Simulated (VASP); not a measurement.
# Si (R-3) in VASP: single point with LDA

Aim: the single point of Si with LDA.

All numbers are computed with VASP 6.6.1; they aren't measurements. Logs are shortened: lines on timing, memory, paths and dates and some standing lists are left out, and cuts for length are marked.

**1. The cell of the first run**

Symmetry: R-3, No. 148, trigonal system. The conventional cell has a = 9.319 Å, b = 9.319 Å, c = 5.800 Å, α = 90.00°, β = 90.00°, γ = 120.00°. Si (site symmetry 1) has 4 Si at 2.35 to 2.42 Å within 3.1 Å. Si (site symmetry 3) has 4 Si at 2.35 to 2.50 Å within 3.1 Å.

**2. Single point, LDA (strain +0.000 along x and y, +0.040 along z)**

Input file INCAR:

```
SYSTEM = Si
ALGO = Normal ; EDIFF = 1E-6
ENCUT = 520 ; ISIF = 2
ISMEAR = 0 ; LASPH = .True.
LCHARG = .False. ; LREAL = .False.
LWAVE = .False. ; NBANDS = 26
NELM = 100 ; PREC = Accurate
SIGMA = 0.15
```

Input file KPOINTS:

```
k-points
0
Gamma
  12 12 12
  0 0 0
```

Input file POSCAR:

```
Si
1.0
    4.6594203132      2.6901175721      1.9333112971
   -4.6594203132      2.6901175721      1.9333112971
    0.0000000000     -5.3802351441      1.9333112972
Si
8
Direct
    0.0230438192      0.7214117077      0.5254377641
    0.9769561808      0.2785882923      0.4745622359
    0.7155636601      0.7155636601      0.7155636601
    0.2785882923      0.4745622359      0.9769561808
    0.4745622359      0.9769561808      0.2785882923
    0.7214117077      0.5254377641      0.0230438192
    0.2844363399      0.2844363399      0.2844363399
    0.5254377641      0.0230438192      0.7214117077
```

Potentials or basis: VASP PAW LDA potentials, release 64 (Si).

Run with:

```bash
> cat potpaw_LDA.64/Si/POTCAR > POTCAR
> mpirun -np 1 vasp_std > vasp.out
```

OUTCAR:

```text
SYSTEM = Si
   EDIFF = 1E-6
   ENCUT = 520
   ISIF = 2
   ISMEAR = 0
   LASPH = .True.
   LREAL = .False.
   NELM = 100
   PREC = Accurate

 ion  position               nearest neighbor table
   1  0.023  0.721  0.525-   3 2.35   2 2.36   6 2.42   8 2.42
   2  0.977  0.279  0.475-   7 2.35   1 2.36   4 2.42   5 2.42
   3  0.716  0.716  0.716-   6 2.35   1 2.35   8 2.35   7 2.50
   4  0.279  0.475  0.977-   7 2.35   6 2.36   2 2.42   5 2.42
   5  0.475  0.977  0.279-   7 2.35   8 2.36   2 2.42   4 2.42
   6  0.721  0.525  0.023-   3 2.35   4 2.36   1 2.42   8 2.42
   7  0.284  0.284  0.284-   4 2.35   2 2.35   5 2.35   3 2.50
   8  0.525  0.023  0.721-   3 2.35   5 2.36   1 2.42   6 2.42

  LATTYP: Found a trigonal (rhomboedric) cell.
 ALAT       =     5.7170466832
 COS(alpha) =    -0.3284655480

  Lattice vectors:

 A1 = (   4.6594203132,   2.6901175721,   1.9333112971)
 A2 = (  -4.6594203132,   2.6901175721,   1.9333112971)
 A3 = (   0.0000000000,  -5.3802351441,   1.9333112972)

Analysis of symmetry for initial positions (statically):
=====================================================================
 Subroutine PRICEL returns:
 Original cell was already a primitive cell.

 Routine SETGRP: Setting up the symmetry group for a
 trigonal (rhombohedral) supercell.

 Subroutine GETGRP returns: Found  6 space group operations
 (whereof  6 operations were pure point group operations)
 out of a pool of 12 trial point group operations.

The static configuration has the point symmetry S_6 .

Analysis of symmetry for dynamics (positions and initial velocities):
=====================================================================
 Subroutine PRICEL returns:
 Original cell was already a primitive cell.

 Routine SETGRP: Setting up the symmetry group for a
 trigonal (rhombohedral) supercell.

 Subroutine GETGRP returns: Found  6 space group operations
 (whereof  6 operations were pure point group operations)
 out of a pool of 12 trial point group operations.

The dynamic configuration has the point symmetry S_6 .

 Subroutine INISYM returns: Found  6 space group operations
 (whereof  6 operations are pure point group operations),
 and found     1 'primitive' translations

----------------------------------------------------------------------------------------

                                     Primitive cell

  volume of cell :     145.3972

  direct lattice vectors                    reciprocal lattice vectors
     4.659420313  2.690117572  1.933311297     0.107309486  0.061955161  0.172415758
    -4.659420313  2.690117572  1.933311297    -0.107309486  0.061955161  0.172415758
     0.000000000 -5.380235144  1.933311297     0.000000000 -0.123910322  0.172415758

  length of vectors
     5.717046683  5.717046683  5.717046683     0.212322777  0.212322777  0.212322777

  position of ions in fractional coordinates (direct lattice)
     0.023043819  0.721411708  0.525437764
     0.976956181  0.278588292  0.474562236
     0.715563660  0.715563660  0.715563660
     0.278588292  0.474562236  0.976956181
     0.474562236  0.976956181  0.278588292
     0.721411708  0.525437764  0.023043819
     0.284436340  0.284436340  0.284436340
     0.525437764  0.023043819  0.721411708

  ion indices of the primitive-cell ions
   primitive index   ion index
                 1           1
                 2           2
                 3           3
                 4           4
                 5           5
                 6           6
                 7           7
                 8           8

----------------------------------------------------------------------------------------

 KPOINTS: k-points

Automatic generation of k-mesh.
 Grid dimensions read from file:
 generate k-points for:   12   12   12

 Generating k-lattice:

  Cartesian coordinates                     Fractional coordinates (reciprocal lattice)
     0.008942457  0.005162930  0.014367980     0.083333333  0.000000000  0.000000000
    -0.008942457  0.005162930  0.014367980     0.000000000  0.083333333  0.000000000
     0.000000000 -0.010325860  0.014367980     0.000000000  0.000000000  0.083333333

  Length of vectors
     0.017693565  0.017693565  0.017693565

  Shift w.r.t. Gamma in fractional coordinates (k-lattice)
     0.000000000  0.000000000  0.000000000

 Subroutine IBZKPT returns following result:
 ===========================================

 Found    294 irreducible k-points:

 Following reciprocal coordinates:
            Coordinates               Weight
  0.000000  0.000000  0.000000      1.000000
  0.083333 -0.000000  0.000000      6.000000
  0.166667 -0.000000  0.000000      6.000000
  0.250000 -0.000000  0.000000      6.000000
  0.333333  0.000000  0.000000      6.000000
  0.416667  0.000000  0.000000      6.000000
[... 16 lines left out ...]
 -0.250000  0.083333 -0.000000      6.000000
  0.250000  0.000000 -0.083333      6.000000
 [... further k-points ...]
   k-points           NKPTS =    294   k-points in BZ     NKDIM =    294   number of bands    NBANDS=     26
   number of dos      NEDOS =    301   number of ions     NIONS =      8
   total plane-waves  NPLWV = 110592
   dimension x,y,z NGX =    48 NGY =   48 NGZ =   48
   dimension x,y,z NGXF=    96 NGYF=   96 NGZF=   96
   ions per type =               8
   NGX,Y,Z   is equivalent  to a cutoff of  13.96, 13.96, 13.96 a.u.
   NGXF,Y,Z  is equivalent  to a cutoff of  27.92, 27.92, 27.92 a.u.
 SYSTEM =  Si
   PREC   = accura    normal or accurate (medium, high low for compatibility)
   ISTART =      0    job   : 0-new  1-cont  2-samecut
   ICHARG =      2    charge: 1-file 2-atom 10-const
   ISPIN  =      1    spin polarized calculation?
   LNONCOLLINEAR =      F non collinear calculations
   LSORBIT =      F    spin-orbit coupling
   LASPH  =      T    aspherical Exc in radial PAW
   ENCUT  =  520.0 eV  38.22 Ry    6.18 a.u.  10.63 10.63 10.63*2*pi/ulx,y,z
   NELM   =    100;   NELMIN=  2; NELMDL= -5     # of ELM steps
   EDIFF  = 0.1E-05   stopping-criterion for ELM
   LREAL  =      F    real-space projection
   EDIFFG = 0.1E-04   stopping-criterion for IOM
   NSW    =      0    number of steps for IOM
   IBRION =     -1    ionic relax: 0-MD 1-quasi-New 2-CG
   NFREE  =      0    steps in history (QN), initial steepest desc. (CG)
   ISIF   =      2    stress and relaxation
   ISYM   =      2    0-nonsym 1-usesym 2-fastsym
   POTIM  = 0.5000    time-step for ionic-motion
   TEBEG  =    0.0;   TEEND  =   0.0 temperature during run
   PSTRESS=    0.0 pullay stress
   NELECT =      32.0000    total number of electrons
   NUPDOWN=      -1.0000    fix difference up-down
   EMIN   =  10.00;   EMAX   =-10.00  energy-range for DOS
   EFERMI =   0.00;   METHOD = LEGACY
   ISMEAR =     0;   SIGMA  =   0.15  broadening in eV -4-tet -1-fermi 0-gaus
   EFERMI_NEDOS =   21; number of points for ismear=-14 and -15
   IALGO  =     38    algorithm
   IMIX   =      4    mixing-type and parameters
     AMIX     =   0.40;   BMIX     =  1.00
     AMIX_MAG =   1.60;   BMIX_MAG =  1.00
  volume/ion in A,a.u.               =      18.17       122.65
  Fermi-wavevector in a.u.,A,eV,Ry     =   0.988415  1.867834 13.292411  0.976965
  Thomas-Fermi vector in A             =   2.119940
   LORBIT       =      0    0 simple, 1 ext, 2 COOP (PROOUT), +10 PAW based schemes
   GGA     = CA    functional components
   LHFCALC =     F    Hartree Fock is set to
   AEXX    =    0.0000 exact exchange contribution
   IVDW    =     0    specifies the selected vdW correction
   LEPSILON=     F    determine dielectric tensor
   LRPA    =     F    only Hartree local field effects (RPA)
 non-spin polarized calculation
 Gauss-broadening in eV      SIGMA  =   0.15
  energy-cutoff  :      520.00
  volume of cell :      145.40
 maximum number of plane-waves:      3955
 NGX is ok and might be reduce to    48
   NGX = 21   NGY = 21   NGZ = 21

 number of electron      32.0000000 magnetization

 Free energy of the ion-electron system (eV)
  ---------------------------------------------------
  ext. energy  EPLUGINS =         0.00000000
  ---------------------------------------------------
  free energy    TOTEN  =       -46.57135162 eV

  energy without entropy =      -46.56527186  energy(sigma->0) =      -46.56831174

 E-fermi :   7.0835     XC(G=0): -10.1383

 val. band max:        7.0602003060   @ k =   0.5000   0.4167   0.4167
 cond. band min:       7.1003563560   @ k =   0.1667  -0.0833   0.4167
 fundamental gap:      0.0401560500
 Fermi energy:         7.0835031585

 k-point     1 :       0.0000    0.0000    0.0000
  band No.  band energies     occupation
      1      -5.6147      2.00000
      2      -1.2684      2.00000
      3      -0.8681      2.00000
      4      -0.8681      2.00000
      5      -0.3272      2.00000
      6       0.6026      2.00000
[... 18 lines left out ...]
     25      12.1223      0.00000
     26      12.7034      0.00000

 k-point     2 :       0.0833   -0.0000    0.0000
  band No.  band energies     occupation
      1      -5.5737      2.00000
      2      -1.3796      2.00000
      3      -1.0597      2.00000
      4      -0.9077      2.00000
      5      -0.3966      2.00000
      6       0.5816      2.00000
[... 18 lines left out ...]
     25      12.1996      0.00000
     26      12.5402      0.00000

 k-point     3 :       0.1667   -0.0000    0.0000
  band No.  band energies     occupation
      1      -5.4512      2.00000
      2      -1.7810      2.00000
      3      -1.3415      2.00000
      4      -1.0166      2.00000
      5      -0.5128      2.00000
      6       0.4687      2.00000
[... 18 lines left out ...]
     25      11.9686      0.00000
     26      12.2493      0.00000

 k-point     4 :       0.2500   -0.0000    0.0000
  band No.  band energies     occupation
      1      -5.2499      2.00000
      2      -2.3625      2.00000
      3      -1.5399      2.00000
      4      -1.1564      2.00000
      5      -0.6289      2.00000
      6       0.3286      2.00000
[... 18 lines left out ...]
     25      11.4894      0.00000
     26      12.2106      0.00000

 k-point     5 :       0.3333    0.0000    0.0000
  band No.  band energies     occupation
      1      -4.9762      2.00000
      2      -2.9527      2.00000
      3      -1.6889      2.00000
      4      -1.2825      2.00000
      5      -0.7264      2.00000
      6       0.2064      2.00000
[... 18 lines left out ...]
     25      11.6307      0.00000
     26      12.1739      0.00000

 k-point     6 :       0.4167    0.0000    0.0000
  band No.  band energies     occupation
      1      -4.6546      2.00000
      2      -3.4759      2.00000
      3      -1.7828      2.00000
      4      -1.3670      2.00000
      5      -0.7908      2.00000
      6       0.1256      2.00000
[... 427 lines left out ...]
 k-point    21 :      -0.3333    0.0833    0.0000
  band No.  band energies     occupation
      1      -5.0811      2.00000
      2      -2.6955      2.00000
      3      -1.7454      2.00000
      4      -1.2490      2.00000
      5      -0.6819      2.00000
      6       0.4064      2.00000
[... 18 lines left out ...]
     25      11.3329      0.00000
     26      11.7831      0.00000

 k-point    22 :       0.3333    0.0000   -0.0833
  band No.  band energies     occupation
      1      -5.0816      2.00000
      2      -2.6713      2.00000
      3      -1.7981      2.00000
      4      -1.3003      2.00000
      5      -0.5521      2.00000
      6       0.2867      2.00000
[... 18 lines left out ...]
     25      11.6452      0.00000
     26      12.4236      0.00000

 k-point    23 :      -0.2500    0.0833   -0.0000
  band No.  band energies     occupation
      1      -5.3224      2.00000
      2      -2.1410      2.00000
      3      -1.5094      2.00000
      4      -1.0971      2.00000
      5      -0.6422      2.00000
      6       0.4274      2.00000
[... 18 lines left out ...]
     25      11.8572      0.00000
     26      12.0244      0.00000

 k-point    24 :       0.2500    0.0000   -0.0833
  band No.  band energies     occupation
      1      -5.3225      2.00000
      2      -2.0817      2.00000
      3      -1.6498      2.00000
      4      -1.0588      2.00000
      5      -0.5870      2.00000
      6       0.3973      2.00000
[... 18 lines left out ...]
     25      11.8484      0.00000
     26      12.1245      0.00000

 [... further k-points ...]
[... 5 lines left out ...]
  --------------------------------------------------------------------------------------
  -------------------------------------------------------------------------------------
  Total       -1.2606917     -1.2606917     -7.5191571     -0.0000000     -0.0000000      0.0000000
  in kB      -13.8919523    -13.8919523    -82.8559220     -0.0000000     -0.0000000      0.0000000
  external PRESSURE =     -36.8799422 kB  Pullay stress =       0.0000000 kB

 VOLUME and BASIS-vectors are now :
 -----------------------------------------------------------------------------
  energy-cutoff  :      520.00
  volume of cell :      145.40
      direct lattice vectors                 reciprocal lattice vectors
     4.659420313  2.690117572  1.933311297     0.107309486  0.061955161  0.172415758
    -4.659420313  2.690117572  1.933311297    -0.107309486  0.061955161  0.172415758
     0.000000000 -5.380235144  1.933311297     0.000000000 -0.123910322  0.172415758

 POSITION                                       TOTAL-FORCE (eV/Angst)
 -----------------------------------------------------------------------------------
     -3.25399     -0.82431      2.45510         0.100999      0.224083     -0.106323
      3.25399      0.82431      3.34483        -0.100999     -0.224083      0.106323
      0.00000      0.00000      4.15022         0.000000     -0.000000     -0.462309
     -0.91312     -3.23019      3.34483        -0.143562      0.199509      0.106323
     -2.34086      2.40588      3.34483         0.244561      0.024574      0.106323
      0.91312      3.23019      2.45510         0.143562     -0.199509     -0.106323
      0.00000      0.00000      1.64971         0.000000      0.000000      0.462309
      2.34086     -2.40588      2.45510        -0.244561     -0.024574     -0.106323
 -----------------------------------------------------------------------------------
    total drift:                               -0.000000     -0.000000      0.000000

  FREE ENERGIE OF THE ION-ELECTRON SYSTEM (eV)
  ---------------------------------------------------
  free  energy   TOTEN  =       -46.5713516188 eV

  energy  without entropy=      -46.5652718558  energy(sigma->0) =      -46.56831174
```

It took 17 min on 1 thread of Intel Xeon Platinum 8375C at 2.90GHz (Ice Lake), shared host; peak memory 0.78 GiB.

What came out:

| Property | Result |
| --- | --- |
| Free energy | -46.5714 eV |
| Pressure | -3.7 GPa |
| Largest force | 0.462 eV/Å |
| Band gap on the k mesh | zero (band 16 reaches 7.33 eV, above the bottom of band 17 at 6.87 eV) |

Forces in eV/Å, atoms in the order of the input:
```
Si   0.101  0.224 -0.106
Si  -0.101 -0.224  0.106
Si   0.000  0.000 -0.462
Si  -0.144  0.200  0.106
Si   0.245  0.025  0.106
Si   0.144 -0.200 -0.106
Si   0.000  0.000  0.462
Si  -0.245 -0.025 -0.106
```

Levels at points of the mesh, in eV from the Fermi level:
```csv
k point,band 12,band 13,band 14,band 15,band 16,band 17,band 18,band 19,band 20,band 21
"(0.00, 0.00, 0.00)",-4.08,-4.08,-1.40,-1.40,-0.77,1.69,1.86,1.86,3.89,3.89
"(0.50, 0.00, 0.00)",-2.50,-1.88,-1.85,-1.51,-1.10,-0.21,0.65,1.70,1.87,2.04
"(0.50, 0.50, 0.00)",-2.39,-2.18,-1.74,-1.54,-1.26,0.57,0.72,1.48,2.03,2.04
"(0.50, 0.50, 0.50)",-2.82,-2.67,-1.96,0.25,0.25,1.48,2.23,2.68,2.68,2.83
```

Caveat: the cell differs from its parent crystal (strain +0.000 along x and y, +0.040 along z).
